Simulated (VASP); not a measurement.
# RPA total energies of C (Graphite 3R), part 4 of 8

Aim: total energies of C (Graphite 3R) from exact exchange and RPA correlation, beside cheaper functionals. The scan starts from a database cell, scaled to the smallest volume of the series. The cell has space group R-3m. The start is a cell from a database of measured crystal structures.

VASP 6.6.1, plane waves and PAW; the level of theory is named at each step.

So far. Step 6 (RPA, one more run): The run ended without an error. Its correlation energy is -7.927 eV for the cell, against -13.406 eV. The slip: too few frequencies; the frequency integral is too coarse. It isn't used below. Step 7 (Comparison: r2SCAN, volume ratio 0.92): Its energy is -18.8747 eV an atom, on a zero of its own.

The database entry behind the starting cell is an old determination (1942), so it need not match the best structure at ambient conditions.

### Step 8. Orbitals for comparison: HSE06, volume ratio 0.92

This step: LDA; plane waves and PAW (C_GW) (VASP 6.6.1).

A hybrid converges faster from good orbitals, so a cheap LDA run writes WAVECAR first.

INCAR reads:

```
SYSTEM = C
PREC = Accurate
ENCUT = 560
EDIFF = 1E-05
NELM = 100
ISMEAR = 0
SIGMA = 0.05
LREAL = .FALSE.
ALGO = Normal
GGA = CA
NBANDS = 10
LORBIT = 11
LWAVE = .TRUE.
LCHARG = .FALSE.
KPAR = 4
```

POSCAR reads:

```
C
1.0
    1.1943670030      0.6895681107      3.2552659373
   -1.1943670030      0.6895681107      3.2552659373
    0.0000000000     -1.3791362214      3.2552659373
C
2
Direct
    0.8360000000      0.8360000000      0.8360000000
    0.1640000000      0.1640000000      0.1640000000
```

KPOINTS reads:

```
Automatic mesh
0
Gamma
8 8 8
0 0 0
```

Potentials, in the order of the species: C_GW (LDA family, release 64).

Started as:

```console
> mpirun -np 4 vasp_std
```

Log:

```text
[... set-up lines as in an earlier step ...]
 entering main loop
       N       E                     dE             d eps       ncg     rms          rms(c)
[... 9 cycles as in an earlier step ...]
DAV:  10    -0.201649215418E+02   -0.22549E-05   -0.54088E-05  1814   0.625E-02
   1 F= -.20164922E+02 E0= -.20164922E+02  d E =-.288349E-14
 writing wavefunctions
```

It took 3.4 s on 4 MPI ranks of Intel Xeon Platinum 8559C (Emerald Rapids), shared host; peak memory 0.49 GiB.

Parts of OUTCAR (step 8):

```text
   NELECT =       8.0000    total number of electrons

 E-fermi :   5.0672

 k-point     1 :       0.0000    0.0000    0.0000
  band No.  band energies     occupation
      1     -14.7708      2.00000
      2      -1.5842      2.00000
      3       2.5329      2.00000
      4       2.5329      2.00000
      5       9.1626      0.00000
      6      14.4178      0.00000
      7      14.4178      0.00000
      8      17.9018      0.00000
      9      20.6358      0.00000
    ...

  Total        3.4347359      3.4347359     -0.0485124      0.0000000      0.0000000      0.0000000
  in kB      342.0985589    342.0985589     -4.8318143      0.0000000      0.0000000      0.0000000
  external PRESSURE =     226.4551012 kB  Pullay stress =       0.0000000 kB

 POSITION                                       TOTAL-FORCE (eV/Angst)
 -----------------------------------------------------------------------------------
      0.00000      0.00000      8.16421         0.000000      0.000000     -0.859652
      0.00000      0.00000      1.60159         0.000000     -0.000000      0.859652
 -----------------------------------------------------------------------------------
    total drift:                                0.000000     -0.000000      0.000000

  FREE ENERGIE OF THE ION-ELECTRON SYSTEM (eV)
  ---------------------------------------------------
  free  energy   TOTEN  =       -20.1649215418 eV

  energy  without entropy=      -20.1649215418  energy(sigma->0) =      -20.16492154

[... 8 parts as in an earlier step ...]

[... 9 further parts left out ...]
```

Numbers from this step:

```yaml
free_energy_toten: -20.16 eV
fermi_energy: 5.067 eV
pressure: 22.65 GPa
gap_on_the_k_mesh: 1.454 eV
least_direct_gap_on_the_k_mesh: 1.454 eV
```

The run ends at a pressure of 22.65 GPa, with forces up to 0.86 eV/Å.

### Step 9. Comparison: HSE06, volume ratio 0.92

This step: HSE06; plane waves and PAW (C_GW) (VASP 6.6.1).

For comparison the same cell is computed with HSE06.

INCAR reads:

```
SYSTEM = C
PREC = Accurate
ENCUT = 560
EDIFF = 1E-06
NELM = 100
ISMEAR = 0
SIGMA = 0.05
LREAL = .FALSE.
ALGO = Normal
LHFCALC = .TRUE.
AEXX = 0.25
GGA = PE
HFSCREEN = 0.2
LASPH = .TRUE.
NBANDS = 10
PRECFOCK = Fast
LWAVE = .FALSE.
LCHARG = .FALSE.
KPAR = 4
```

POSCAR is that of step 8.

KPOINTS is that of step 8.

The run starts from files that an earlier step left in the folder.

Started as:

```console
> mpirun -np 4 vasp_std
```

Log:

```text
[banner, memory and clock lines left out]
running    4 mpi-ranks, on    1 nodes
 distrk:  each k-point on    1 cores,    4 groups
 distr:  one band on    1 cores,    1 groups

 POSCAR found type information on POSCAR C
 POSCAR found :  1 types and       2 ions
 [... a notice as in an earlier step ...]

 LDA part: xc-table for (Slater+PW92), standard interpolation
 found WAVECAR, reading the header
 POSCAR, INCAR and KPOINTS ok, starting setup
 FFT: planning ... GRIDC
 FFT: planning ... GRID_SOFT
 FFT: planning ... GRID
 reading WAVECAR
 the WAVECAR file was read successfully
 initial charge from wavefunction
 entering main loop
       N       E                     dE             d eps       ncg     rms          rms(c)
DAV:   1    -0.211355793901E+02   -0.21136E+02   -0.59864E-01  1810   0.131E+01    0.465E-01
DAV:   2    -0.211378538363E+02   -0.22744E-02   -0.62329E-03  1528   0.655E-01    0.298E-01
DAV:   3    -0.211373076075E+02    0.54623E-03   -0.32282E-04  1776   0.214E-01    0.175E-01
DAV:   4    -0.211371295336E+02    0.17807E-03   -0.70373E-05  1846   0.124E-01    0.102E-01
DAV:   5    -0.211370752563E+02    0.54277E-04   -0.17731E-05  1898   0.662E-02    0.601E-02
DAV:   6    -0.211370588160E+02    0.16440E-04   -0.52804E-06  1662   0.364E-02    0.355E-02
DAV:   7    -0.211370542589E+02    0.45571E-05   -0.18158E-06  1414   0.206E-02    0.210E-02
DAV:   8    -0.211370533022E+02    0.95665E-06   -0.60214E-07   852   0.117E-02
   1 F= -.21137053E+02 E0= -.21137053E+02  d E =-.519841E-14
```

The job ended after 4.5 min (4 MPI ranks; peak memory 0.98 GiB).

From OUTCAR (step 9):

```text
   k-points           NKPTS =     65   k-points in BZ     NKDIM =    512   number of bands    NBANDS=     10

   NELECT =       8.0000    total number of electrons

 E-fermi :   5.1142

 k-point     1 :       0.0000    0.0000    0.0000
  band No.  band energies     occupation
      1     -17.3884      2.00000
      2      -2.5632      2.00000
      3       1.7464      2.00000
      4       1.7464      2.00000
      5      10.1566      0.00000
      6      15.6263      0.00000
      7      15.6263      0.00000
      8      19.9253      0.00000
      9      21.8904      0.00000
    ...

 POSITION                                       TOTAL-FORCE (eV/Angst)
 -----------------------------------------------------------------------------------
      0.00000      0.00000      8.16421         0.000000      0.000000     -0.919747
      0.00000      0.00000      1.60159         0.000000     -0.000000      0.919747
 -----------------------------------------------------------------------------------
    total drift:                               -0.000000     -0.000000     -0.000000

  FREE ENERGIE OF THE ION-ELECTRON SYSTEM (eV)
  ---------------------------------------------------
  free  energy   TOTEN  =       -21.1370533022 eV

  energy  without entropy=      -21.1370533022  energy(sigma->0) =      -21.13705330

[... 8 parts as in an earlier step ...]

[... 8 further parts left out ...]
```

This step gave:

| Quantity | Value |
| --- | --- |
| free energy (TOTEN) | -21.14 eV |
| Fermi energy | 5.114 eV |
| gap on the k-mesh | 1.852 eV |
| least direct gap on the k-mesh | 1.852 eV |

Its energy is -10.5685 eV an atom, on a zero of its own.

### Step 10. Orbitals, volume ratio 0.96

This step: LDA; plane waves and PAW (C_GW) (VASP 6.6.1).

The same chain follows at a volume ratio of 0.96.

INCAR reads:

```
SYSTEM = C
PREC = Accurate
ENCUT = 560
EDIFF = 1E-08
NELM = 100
ISMEAR = 0
SIGMA = 0.05
LREAL = .FALSE.
ALGO = Normal
GGA = CA
NBANDS = 10
LORBIT = 11
LWAVE = .TRUE.
LCHARG = .FALSE.
KPAR = 4
```

POSCAR reads:

```
C
1.0
    1.2114316943      0.6994204148      3.3017760202
   -1.2114316943      0.6994204148      3.3017760202
    0.0000000000     -1.3988408296      3.3017760202
C
2
Direct
    0.8360000000      0.8360000000      0.8360000000
    0.1640000000      0.1640000000      0.1640000000
```

KPOINTS is that of step 9.

Started as:

```console
> mpirun -np 4 vasp_std
```

Log:

```text
[... set-up lines as in an earlier step ...]
 entering main loop
       N       E                     dE             d eps       ncg     rms          rms(c)
DAV:   1     0.244171534944E+02    0.24417E+02   -0.49532E+03  1308   0.805E+02
DAV:   2    -0.206155614607E+02   -0.45033E+02   -0.42310E+02  1774   0.244E+02
DAV:   3    -0.218059712223E+02   -0.11904E+01   -0.11856E+01  1626   0.305E+01
DAV:   4    -0.218120846479E+02   -0.61134E-02   -0.61121E-02  1724   0.260E+00
[...]
DAV:  11    -0.202322405857E+02    0.73742E-07   -0.29808E-06  1592   0.164E-02    0.658E-04
DAV:  12    -0.202322405678E+02    0.17920E-07   -0.10604E-07  1576   0.257E-03    0.158E-04
DAV:  13    -0.202322405681E+02   -0.31440E-09   -0.27416E-09  1006   0.476E-04
   1 F= -.20232241E+02 E0= -.20232241E+02  d E =-.176070E-22
 writing wavefunctions
```

Run time: 6 s. Hardware: 4 MPI ranks; peak memory 0.49 GiB; 20 s of CPU time.

From OUTCAR (step 10):

```text
  Total        1.3093248      1.3093248     -0.0777546      0.0000000      0.0000000      0.0000000
  in kB      124.9746400    124.9746400     -7.4216510      0.0000000      0.0000000      0.0000000
  external PRESSURE =      80.8425430 kB  Pullay stress =       0.0000000 kB

 POSITION                                       TOTAL-FORCE (eV/Angst)
 -----------------------------------------------------------------------------------
      0.00000      0.00000      8.28085         0.000000      0.000000     -0.890256
      0.00000      0.00000      1.62447         0.000000      0.000000      0.890256
 -----------------------------------------------------------------------------------
    total drift:                                0.000000     -0.000000      0.000000

  FREE ENERGIE OF THE ION-ELECTRON SYSTEM (eV)
  ---------------------------------------------------
  free  energy   TOTEN  =       -20.2322405681 eV

  energy  without entropy=      -20.2322405681  energy(sigma->0) =      -20.23224057

[... 1 part as in an earlier step ...]

[... 2 further parts left out ...]
[key lines of the parts left out:]
E-fermi :   4.7523
```

The run ends at a pressure of 8.08 GPa, with forces up to 0.89 eV/Å.

### Step 11. Exact exchange, volume ratio 0.96

This step: Hartree-Fock energy on LDA orbitals; plane waves and PAW (C_GW) (VASP 6.6.1).

Exact exchange at this point.

INCAR reads:

```
SYSTEM = C
PREC = Accurate
ENCUT = 560
ISMEAR = 0
SIGMA = 0.05
LREAL = .FALSE.
GGA = CA
NBANDS = 10
ALGO = Eigenval
NELM = 1
LHFCALC = .TRUE.
AEXX = 1
ALDAC = 0
AGGAC = 0
PRECFOCK = Normal
LWAVE = .FALSE.
LCHARG = .FALSE.
```

POSCAR is that of step 10.

KPOINTS is that of step 10.

The WAVECAR or CHGCAR of an earlier step is read.

Started as:

```console
> mpirun -np 4 vasp_std
```

Log:

```text
[banner, memory and clock lines left out]
running    4 mpi-ranks, on    1 nodes
[...]
LDA part: xc-table for (Slater(with rela. corr.)+CA(PZ))
 , standard interpolation
 [... a notice as in an earlier step ...]

 found WAVECAR, reading the header
  number of bands has changed, file:    10 present:    12
  trying to continue reading WAVECAR, but it might fail
 POSCAR, INCAR and KPOINTS ok, starting setup
[...]
reading WAVECAR
 random initialization beyond band           10
 the WAVECAR file was read successfully
 initial charge from wavefunction
 entering main loop
       N       E                     dE             d eps       ncg     rms          rms(c)
EIG:   1    -0.305381633150E+02   -0.30538E+02    0.00000E+00     0   0.000E+00
   1 F= -.30538163E+02 E0= -.30538163E+02  d E =-.104902E-10
```

The job ended after 3.2 min (4 MPI ranks; peak memory 0.48 GiB; 13 min of CPU time).

Parts of OUTCAR (step 11):

```text
 POSITION                                       TOTAL-FORCE (eV/Angst)
 -----------------------------------------------------------------------------------
      0.00000      0.00000      8.28085         0.000000      0.000000     -0.942528
      0.00000      0.00000      1.62447         0.000000     -0.000000      0.942528
 -----------------------------------------------------------------------------------
    total drift:                                0.000000      0.000000      0.000000

  FREE ENERGIE OF THE ION-ELECTRON SYSTEM (eV)
  ---------------------------------------------------
  free  energy   TOTEN  =       -30.5381633150 eV

  energy  without entropy=      -30.5381633150  energy(sigma->0) =      -30.53816332

[... 2 parts as in an earlier step ...]

[... 1 further part left out ...]
[key lines of the parts left out:]
E-fermi :   4.6270
```

The Hartree-Fock energy on these orbitals is -15.2691 eV an atom.

### Step 12. Empty bands, volume ratio 0.96

This step: LDA; plane waves and PAW (C_GW) (VASP 6.6.1).

The empty bands are made again, for the run that follows.

INCAR reads:

```
SYSTEM = C
PREC = Accurate
ENCUT = 560
ISMEAR = 0
SIGMA = 0.05
LREAL = .FALSE.
GGA = CA
NBANDS = 516
ALGO = Exact
NELM = 1
LWAVE = .TRUE.
LCHARG = .FALSE.
LOPTICS = .TRUE.
NEDOS = 1000
CSHIFT = 0.1
```

POSCAR is that of step 11.

KPOINTS is that of step 11.

Started as:

```console
> mpirun -np 4 vasp_std
```

Log:

```text
[banner, memory and clock lines left out]
running    4 mpi-ranks, on    1 nodes
[...]
LDA part: xc-table for (Slater(with rela. corr.)+CA(PZ))
 , standard interpolation
 found WAVECAR, reading the header
  number of bands has changed, file:    10 present:   516
  trying to continue reading WAVECAR, but it might fail
 POSCAR, INCAR and KPOINTS ok, starting setup
[...]
reading WAVECAR
 random initialization beyond band           10
 the WAVECAR file was read successfully
 initial charge from wavefunction
 entering main loop
       N       E                     dE             d eps       ncg     rms          rms(c)
DIA:   1    -0.202322405681E+02   -0.20232E+02    0.00000E+00     0   0.000E+00
   1 F= -.20232241E+02 E0= -.20232241E+02  d E =-.983875E-89
 writing wavefunctions
 optical routines
 imaginary and real dielectric function
 recalculating local potential from charge density
 direction            1
 direction            2
 direction            3
```

Wall time 22 s (4 MPI ranks); peak memory 1 GiB; 82 s of CPU time.

OUTCAR, selected parts (step 12):

```text
  Total        1.3092965      1.3092965     -0.0779865      0.0000000      0.0000000      0.0000000
  in kB      124.9719323    124.9719323     -7.4437886      0.0000000      0.0000000      0.0000000
  external PRESSURE =      80.8333587 kB  Pullay stress =       0.0000000 kB

 POSITION                                       TOTAL-FORCE (eV/Angst)
 -----------------------------------------------------------------------------------
      0.00000      0.00000      8.28085         0.000000     -0.000000     -0.890255
      0.00000      0.00000      1.62447         0.000000      0.000000      0.890255
 -----------------------------------------------------------------------------------
    total drift:                                0.000000     -0.000000      0.000000

[... 3 parts as in an earlier step ...]

[... 2 further parts left out ...]
[key lines of the parts left out:]
E-fermi :   5.1404
```

WAVECAR now holds 516 bands for 8 electrons.

### Step 13. RPA correlation, volume ratio 0.96

This step: RPA correlation on LDA orbitals; plane waves and PAW (C_GW) (VASP 6.6.1).

RPA correlation at this point.

INCAR reads:

```
SYSTEM = C
PREC = Accurate
ENCUT = 560
ISMEAR = 0
SIGMA = 0.05
LREAL = .FALSE.
GGA = CA
NBANDS = 516
ALGO = ACFDT
ENCUTGW = 160
NOMEGA = 12
PRECFOCK = Fast
LWAVE = .FALSE.
LCHARG = .FALSE.
```

POSCAR is that of step 12.

KPOINTS is that of step 12.

Started as:

```console
> mpirun -np 4 vasp_std
```

Log:

```text
[banner, memory and clock lines left out]
running    4 mpi-ranks, on    1 nodes
[...]
LDA part: xc-table for (Slater(with rela. corr.)+CA(PZ))
 , standard interpolation
 found WAVECAR, reading the header
 POSCAR, INCAR and KPOINTS ok, starting setup
[...]
reading WAVECAR
 the WAVECAR file was read successfully
 initial charge from wavefunction
 available memory per node:    271.10 GB, setting MAXMEM to    277602

 The Fermi energy was updated, please check that it is located mid-gap
 values below the HOMO (VB) or above the LUMO (CB) will cause erroneous energies
 E-fermi :   5.1306

 the WAVEDER file was read successfully
 set NWRITE>2 for more details about minimax calculation
 number of imaginary grid points requested:      12
 number of distinct grids requested:  1
 quadrature errors minimized for energies in [ 0.142E+01, 0.571E+03 ]
 bosonic grid (T=0, re) determined with error: 0.1139E-06
 bosonic grid (re): 0.1139E-06
       0.3490       1.1418       2.2546       4.0327       7.0763
[...]
NQ=  59   -0.3750   -0.3750    0.2500,
|.........|.........|.........|.........
 performed     742338000 updates of chi_q(r,r)
 total number of BLAS operations      35587.90 Gflops
NQ=  60    0.3750    0.3750    0.3750,
|.........|.........|.........|.........
 performed     754920000 updates of chi_q(r,r)
 total number of BLAS operations      36315.19 Gflops
NQ=  61    0.5000    0.3750    0.3750,
|.........|.........|.........|.........
 performed     767502000 updates of chi_q(r,r)
 total number of BLAS operations      36975.64 Gflops
NQ=  62   -0.3750    0.3750    0.3750,
|.........|.........|.........|.........
 performed     780084000 updates of chi_q(r,r)
 total number of BLAS operations      37557.07 Gflops
NQ=  63    0.5000    0.5000    0.3750,
|.........|.........|.........|.........
 performed     792666000 updates of chi_q(r,r)
 total number of BLAS operations      38201.32 Gflops
NQ=  64   -0.3750    0.5000    0.3750,
|.........|.........|.........|.........
 performed     805248000 updates of chi_q(r,r)
 total number of BLAS operations      38813.75 Gflops
NQ=  65    0.5000    0.5000    0.5000,
|.........|.........|.........|.........
 performed     817830000 updates of chi_q(r,r)
 total number of BLAS operations      39524.03 Gflops
 entering main loop
```

It took 17 min on 4 MPI ranks; peak memory 3.1 GiB.

OUTCAR, selected parts (step 13):

```text
      cutoff energy     smooth cutoff   RPA   correlation   Hartree contr. to MP2
---------------------------------------------------------------------------------
            160.000           128.000      -11.9067165348      -19.0748953551
            152.381           121.905      -11.7789497219      -18.9267526395
            145.125           116.100      -11.6442183087      -18.7681635649
            138.214           110.571      -11.5014590494      -18.5973034856
            131.632           105.306      -11.3517075853      -18.4148363467
            125.364           100.291      -11.1938846289      -18.2189090295
            119.394            95.516      -11.0285150707      -18.0098139334
            113.709            90.967      -10.8565059542      -17.7881998573
  linear regression

[... 2 parts as in an earlier step ...]

[... 2 further parts left out ...]
[key lines of the parts left out:]
E-fermi :   5.1306
```

Extrapolated by the program to an infinite response cutoff, the correlation energy is -6.7332 eV an atom, -30 meV against the point before. With exact exchange the total is -22.0023 eV an atom.

### Step 14. Comparison: r2SCAN, volume ratio 0.96

This step: r2SCAN; plane waves and PAW (C_GW) (VASP 6.6.1).

The comparison at this point.

INCAR reads:

```
SYSTEM = C
PREC = Accurate
ENCUT = 560
EDIFF = 1E-06
NELM = 100
ISMEAR = 0
SIGMA = 0.05
LREAL = .FALSE.
ALGO = Normal
METAGGA = R2SCAN
LASPH = .TRUE.
NBANDS = 10
LWAVE = .FALSE.
LCHARG = .FALSE.
KPAR = 4
```

POSCAR is that of step 13.

KPOINTS is that of step 13.

Started as:

```console
> mpirun -np 4 vasp_std
```

Log:

```text
[banner, memory and clock lines left out]
running    4 mpi-ranks, on    1 nodes
[...]
[... a notice as in an earlier step ...]

 LDA part: xc-table for (None), standard interpolation
 POSCAR, INCAR and KPOINTS ok, starting setup
[...]
entering main loop
       N       E                     dE             d eps       ncg     rms          rms(c)
DAV:   1     0.427714006689E+01    0.42771E+01   -0.50730E+03  1308   0.825E+02
DAV:   2    -0.406929357000E+02   -0.44970E+02   -0.42255E+02  1784   0.247E+02
DAV:   3    -0.419097723457E+02   -0.12168E+01   -0.12116E+01  1652   0.308E+01
DAV:   4    -0.419162108878E+02   -0.64385E-02   -0.64374E-02  1770   0.263E+00
[...]
DAV:  10    -0.378341353211E+02   -0.17963E-04   -0.10227E-05  1590   0.321E-02    0.545E-03
DAV:  11    -0.378341369034E+02   -0.15823E-05   -0.59918E-07  1572   0.822E-03    0.498E-04
DAV:  12    -0.378341367895E+02    0.11386E-06   -0.19860E-08   830   0.147E-03
   1 F= -.37834137E+02 E0= -.37834137E+02  d E =-.653786E-13
```

Elapsed: 23 s, on 4 MPI ranks; peak memory 0.57 GiB; 88 s of CPU time.

Parts of OUTCAR (step 14):

```text
  Total        1.7997271      1.7997271      0.1437772      0.0000000      0.0000000     -0.0000000
  in kB      171.7833773    171.7833773     13.7234860      0.0000000      0.0000000     -0.0000000
  external PRESSURE =     119.0967469 kB  Pullay stress =       0.0000000 kB

 POSITION                                       TOTAL-FORCE (eV/Angst)
 -----------------------------------------------------------------------------------
      0.00000      0.00000      8.28085         0.000000     -0.000000     -0.905190
      0.00000      0.00000      1.62447         0.000000      0.000000      0.905190
 -----------------------------------------------------------------------------------
    total drift:                                0.000000     -0.000000      0.000000

  FREE ENERGIE OF THE ION-ELECTRON SYSTEM (eV)
  ---------------------------------------------------
  free  energy   TOTEN  =       -37.8341367895 eV

  energy  without entropy=      -37.8341367895  energy(sigma->0) =      -37.83413679

[... 2 parts as in an earlier step ...]

[... 1 further part left out ...]
[key lines of the parts left out:]
E-fermi :   4.8253
```

Its energy is -18.9171 eV an atom, on a zero of its own.

(Part 4 of 8 ends here.)

[Lines on the potential files, build, host, timing and source positions are cut from VASP's logs without a mark.]

[Logs are printed without paths, hosts, clocks, repeated set-up lines and the standing remarks that a program may print on its own settings, such as how far it seeks lower states.]

[Hosts, paths, dates, database ids (printed as entryN), source tags and the programs' standing remarks are cut or masked in the printed files.]

[Pressures printed for these runs are not shown converged in the cutoff: they can be off by several GPa and have the wrong sign.]
